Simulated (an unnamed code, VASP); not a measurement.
# YBRh3: VASP beside the unnamed code, part 2 of 2

Wanted: the spread between two codes on one cell, functional and k mesh. The cell is taken from a series of runs on this material, whose earlier steps may have relaxed, scaled, displaced or heated it; both programs get it as it stands.

VASP 6.6.1 and the unnamed code.

So far: The structure; the unnamed code: zone-centre phonons, PBEsol; VASP: zone-centre phonons, PBEsol.

## Step 3: VASP: zone-centre phonons, PBEsol (continued)

Level of this step: PBEsol; plane waves and PAW (Y_sv, B, Rh_pv) (VASP).

Numbers of over 12 decimals in the logs are rounded to 6 here.

From OUTCAR (step 3):

```text
ion  position               nearest neighbor table
   1  0.000  0.000  0.000-   3 2.93   4 2.93   5 2.93   3 2.93   4 2.93   3 2.93   5 2.93   3 2.93
                             4 2.93   5 2.93   4 2.93   5 2.93
   2  0.500  0.500  0.500-   3 2.07   4 2.07   5 2.07   5 2.07   4 2.07   3 2.07
   3  0.000  0.500  0.500-   2 2.07   2 2.07   4 2.93   5 2.93   1 2.93   5 2.93   1 2.93   4 2.93
                             1 2.93   1 2.93   4 2.93   5 2.93   5 2.93   4 2.93
   4  0.500  0.000  0.500-   2 2.07   2 2.07   3 2.93   5 2.93   1 2.93   5 2.93   1 2.93   3 2.93
                             5 2.93   5 2.93   1 2.93   3 2.93   1 2.93   3 2.93
   5  0.500  0.500  0.000-   2 2.07   2 2.07   3 2.93   4 2.93   1 2.93   3 2.93   4 2.93   1 2.93
                             4 2.93   4 2.93   1 2.93   3 2.93   3 2.93   1 2.93

  LATTYP: Found a simple cubic cell.
 ALAT       =     4.1494386865

 Subroutine GETGRP returns: Found 48 space group operations
 (whereof 48 operations were pure point group operations)

The static configuration has the point symmetry O_h .

 Found     35 irreducible k-points:

   k-points           NKPTS =     35   k-points in BZ     NKDIM =     35   number of bands    NBANDS=     36

   dimension x,y,z NGX =    30 NGY =   30 NGZ =   30
   dimension x,y,z NGXF=    60 NGYF=   60 NGZF=   60

   ENCUT  =  500.0 eV  36.75 Ry    6.06 a.u.   7.57  7.57  7.57*2*pi/ulx,y,z

   NELECT =      59.0000    total number of electrons

 k-points in reciprocal lattice and weights: Automatic mesh
   0.00000000  0.00000000  0.00000000       0.002
   0.12500000  0.00000000  0.00000000       0.012
   0.25000000  0.00000000  0.00000000       0.012
   0.37500000  0.00000000  0.00000000       0.012
   0.50000000  0.00000000  0.00000000       0.006
   0.12500000  0.12500000  0.00000000       0.023
   0.25000000  0.12500000  0.00000000       0.047
   0.37500000  0.12500000  0.00000000       0.047
   0.50000000  0.12500000  0.00000000       0.023
[...]
0.50000000  0.50000000  0.37500000       0.012
   0.50000000  0.50000000  0.50000000       0.002

 average (electrostatic) potential at core
       1 -30.7608       2 -24.0069       3 -73.3752       4 -73.3752       5 -73.3752

 Eigenvectors and eigenvalues of the dynamical matrix
 ----------------------------------------------------

   1 f  =   16.411322 THz   103.115376 2PiTHz  547.422769 cm-1    67.871743 meV
             X         Y         Z           dx          dy          dz
      0.000000  0.000000  0.000000    -0.000011    0.007243   -0.000000
      2.074719  2.074719  2.074719     0.001470   -0.929138    0.000000
      0.000000  2.074719  2.074719    -0.000579   -0.035920    0.000000
      2.074719  0.000000  2.074719     0.000057    0.366151    0.000000
      2.074719  2.074719  0.000000     0.000057   -0.035920   -0.000000

   2 f  =   16.411322 THz   103.115376 2PiTHz  547.422769 cm-1    67.871743 meV
             X         Y         Z           dx          dy          dz
      0.000000  0.000000  0.000000     0.000000   -0.000000   -0.007243
      2.074719  2.074719  2.074719    -0.000000    0.000000    0.929140
      0.000000  2.074719  2.074719     0.000000   -0.000000    0.035920
      2.074719  0.000000  2.074719     0.000000   -0.000000    0.035920
      2.074719  2.074719  0.000000    -0.000000    0.000000   -0.366151

   3 f  =   16.411322 THz   103.115376 2PiTHz  547.422769 cm-1    67.871743 meV
             X         Y         Z           dx          dy          dz
      0.000000  0.000000  0.000000     0.007243    0.000011    0.000000
      2.074719  2.074719  2.074719    -0.929138   -0.001470    0.000000
      0.000000  2.074719  2.074719     0.366151   -0.000057    0.000000
      2.074719  0.000000  2.074719    -0.035920    0.000579   -0.000000
      2.074719  2.074719  0.000000    -0.035920   -0.000057    0.000000

   4 f  =    5.478657 THz    34.423419 2PiTHz  182.748337 cm-1    22.657896 meV
             X         Y         Z           dx          dy          dz
      0.000000  0.000000  0.000000    -0.003229    0.012711    0.811123
      2.074719  2.074719  2.074719    -0.000228    0.000897    0.057256
      0.000000  2.074719  2.074719    -0.000194   -0.006424   -0.409974
      2.074719  0.000000  2.074719     0.001632    0.000765   -0.409974
      2.074719  2.074719  0.000000     0.001632   -0.006424    0.048807

   5 f  =    5.478657 THz    34.423419 2PiTHz  182.748337 cm-1    22.657896 meV
             X         Y         Z           dx          dy          dz
      0.000000  0.000000  0.000000    -0.199688    0.786159   -0.013114
      2.074719  2.074719  2.074719    -0.014096    0.055493   -0.000926
      0.000000  2.074719  2.074719    -0.012016   -0.397356    0.006629
      2.074719  0.000000  2.074719     0.100930    0.047305    0.006629
      2.074719  2.074719  0.000000     0.100930   -0.397356   -0.000789

   6 f  =    5.478657 THz    34.423419 2PiTHz  182.748337 cm-1    22.657896 meV
             X         Y         Z           dx          dy          dz
      0.000000  0.000000  0.000000    -0.786261   -0.199714   -0.000000
      2.074719  2.074719  2.074719    -0.055501   -0.014097   -0.000000
      0.000000  2.074719  2.074719    -0.047311    0.100944    0.000000
      2.074719  0.000000  2.074719     0.397408   -0.012017    0.000000
      2.074719  2.074719  0.000000     0.397408    0.100944   -0.000000

   7 f  =    4.542160 THz    28.539232 2PiTHz  151.510144 cm-1    18.784855 meV
             X         Y         Z           dx          dy          dz
      0.000000  0.000000  0.000000    -0.000000    0.000000    0.000000
      2.074719  2.074719  2.074719     0.000000   -0.000000   -0.000000
      0.000000  2.074719  2.074719     0.000000    0.706665   -0.007881
      2.074719  0.000000  2.074719    -0.023712   -0.000000    0.007881
      2.074719  2.074719  0.000000     0.023712   -0.706665   -0.000000

   8 f  =    4.542160 THz    28.539232 2PiTHz  151.510144 cm-1    18.784855 meV
             X         Y         Z           dx          dy          dz
      0.000000  0.000000  0.000000     0.000000    0.000000   -0.000000
      2.074719  2.074719  2.074719     0.000000   -0.000000   -0.000000
      0.000000  2.074719  2.074719     0.000000    0.018532    0.615412
      2.074719  0.000000  2.074719     0.347743   -0.000000   -0.615412
      2.074719  2.074719  0.000000    -0.347743   -0.018532   -0.000000

   9 f  =    4.542160 THz    28.539232 2PiTHz  151.510144 cm-1    18.784855 meV
             X         Y         Z           dx          dy          dz
      0.000000  0.000000  0.000000    -0.000000    0.000000    0.000000
      2.074719  2.074719  2.074719    -0.000000   -0.000000   -0.000000
      0.000000  2.074719  2.074719    -0.000000    0.016762   -0.348147
      2.074719  0.000000  2.074719     0.615234   -0.000000    0.348147
      2.074719  2.074719  0.000000    -0.615234   -0.016762   -0.000000

  10 f  =    3.439327 THz    21.609927 2PiTHz  114.723588 cm-1    14.223906 meV
             X         Y         Z           dx          dy          dz
      0.000000  0.000000  0.000000     0.352273    0.022678    0.000572
      2.074719  2.074719  2.074719    -0.326443   -0.021016   -0.000530
      0.000000  2.074719  2.074719    -0.780562    0.017976    0.000454
      2.074719  0.000000  2.074719     0.279224   -0.050251    0.000454
      2.074719  2.074719  0.000000     0.279224    0.017976   -0.001268

  11 f  =    3.439327 THz    21.609927 2PiTHz  114.723588 cm-1    14.223906 meV
             X         Y         Z           dx          dy          dz
      0.000000  0.000000  0.000000     0.022575   -0.349555   -0.043732
      2.074719  2.074719  2.074719    -0.020919    0.323925    0.040526
      0.000000  2.074719  2.074719    -0.050020   -0.277070   -0.034664
      2.074719  0.000000  2.074719     0.017893    0.774540   -0.034664
      2.074719  2.074719  0.000000     0.017893   -0.277070    0.096902

  12 f  =    3.439327 THz    21.609927 2PiTHz  114.723588 cm-1    14.223906 meV
             X         Y         Z           dx          dy          dz
      0.000000  0.000000  0.000000    -0.002243    0.043679   -0.350283
      2.074719  2.074719  2.074719     0.002079   -0.040476    0.324599
      0.000000  2.074719  2.074719     0.004970    0.034621   -0.277646
      2.074719  0.000000  2.074719    -0.001778   -0.096782   -0.277646
      2.074719  2.074719  0.000000    -0.001778    0.034621    0.776152

  13 f/i=    0.003915 THz     0.024598 2PiTHz    0.130585 cm-1     0.016190 meV
             X         Y         Z           dx          dy          dz
      0.000000  0.000000  0.000000    -0.050185   -0.451407   -0.104678
      2.074719  2.074719  2.074719    -0.017499   -0.157401   -0.036500
      0.000000  2.074719  2.074719    -0.054023   -0.486464   -0.112807
      2.074719  0.000000  2.074719    -0.054082   -0.485933   -0.112807
      2.074719  2.074719  0.000000    -0.054082   -0.486464   -0.112684

  14 f/i=    0.003915 THz     0.024598 2PiTHz    0.130585 cm-1     0.016190 meV
             X         Y         Z           dx          dy          dz
      0.000000  0.000000  0.000000     0.463256   -0.051357   -0.000624
      2.074719  2.074719  2.074719     0.161532   -0.017908   -0.000218
      0.000000  2.074719  2.074719     0.498688   -0.055346   -0.000673
      2.074719  0.000000  2.074719     0.499233   -0.055285   -0.000673
      2.074719  2.074719  0.000000     0.499233   -0.055346   -0.000672

  15 f/i=    0.003915 THz     0.024598 2PiTHz    0.130585 cm-1     0.016190 meV
             X         Y         Z           dx          dy          dz
      0.000000  0.000000  0.000000    -0.010929   -0.104107    0.454188
      2.074719  2.074719  2.074719    -0.003811   -0.036301    0.158370
      0.000000  2.074719  2.074719    -0.011765   -0.112193    0.489461
      2.074719  0.000000  2.074719    -0.011778   -0.112070    0.489461
      2.074719  2.074719  0.000000    -0.011778   -0.112193    0.488926

 ELASTIC MODULI CONTR FROM IONIC RELAXATION (kBar)
 Direction    XX          YY          ZZ          XY          YZ          ZX
 --------------------------------------------------------------------------------
 XX           0.0000      0.0000      0.0000      0.0000      0.0000      0.0000
 YY           0.0000      0.0000      0.0000      0.0000      0.0000      0.0000
 ZZ           0.0000      0.0000      0.0000      0.0000      0.0000      0.0000
 XY           0.0000      0.0000      0.0000      0.0000      0.0000      0.0000
 YZ           0.0000      0.0000      0.0000      0.0000      0.0000      0.0000
 ZX           0.0000      0.0000      0.0000      0.0000      0.0000      0.0000
 --------------------------------------------------------------------------------
```

## Step 4: Side by side

Known differences besides the potentials themselves: the data sets hold 65 valence electrons in the unnamed code (on its PAW soft_1 files) and 59 in VASP; the cutoff is 420 eV in the unnamed code and 500 eV in VASP; the unnamed code makes its cores anew for this functional, VASP keeps those of its PBE data sets. Total energies have different zeros and are not compared.

The two programs side by side:

```tsv
quantity	unnamed code	VASP	difference
optical mode 1 to 3 (cm⁻¹)	114.6	114.7	-0.13 %
optical mode 4 to 6 (cm⁻¹)	151.6	151.5	+0.08 %
optical mode 7 to 9 (cm⁻¹)	182.1	182.7	-0.35 %
optical mode 10 to 12 (cm⁻¹)	539.1	547.4	-1.51 %
```

Modes are paired by rising frequency, not by their patterns, so a pair may set unlike modes beside each other; they are those without the splitting of longitudinal modes.

## Step 5: Results

```json
{"r.m.s. difference of the optical zone-centre modes, each program's sorted by frequency (zone-centre phonons, PBEsol)": "4.2 cm⁻¹", "difference in optical mode 10 to 12 (zone-centre phonons, PBEsol)": "-1.5 %"}
```

The r.m.s. difference of the optical zone-centre modes, each program's sorted by frequency is 4.2 cm⁻¹ (zone-centre phonons, PBEsol). The data sets hold unlike numbers of valence electrons (65 in the unnamed code and 59 in VASP), so part of the differences may come from the potentials. Among the rows given in per cent, the largest difference of the zone-centre phonons, PBEsol pair is in optical mode 10 to 12, -1.5 %. Such differences can come from data sets, numerical settings and the points named under the comparisons, not from the functional's error against experiment.

Measured cost of the runs behind these results (DFPT phonons, PBEsol, YBRh3, 5 atoms, k-mesh 8×8×8), on shared hosts:

| program | cutoff | hardware | wall time |
| --- | --- | --- | --- |
| VASP | 500 eV | 2 MPI ranks of AMD EPYC 9R45 (Zen 5) | not given |
| unnamed code | 420 eV | 4 threads of Arm Neoverse V1 | 56 s |

[Lines on the potential files, build, host, timing and source positions are cut from VASP's logs without a mark.]

[Logs are printed without paths, hosts, clocks, repeated set-up lines and the standing remarks that a program may print on its own settings, such as how far it seeks lower states.]

[Hosts, paths, dates, database ids (printed as entryN), source tags and the programs' standing remarks are cut or masked in the printed files.]

[VASP runs that did not converge can be left out without a line of their own.]
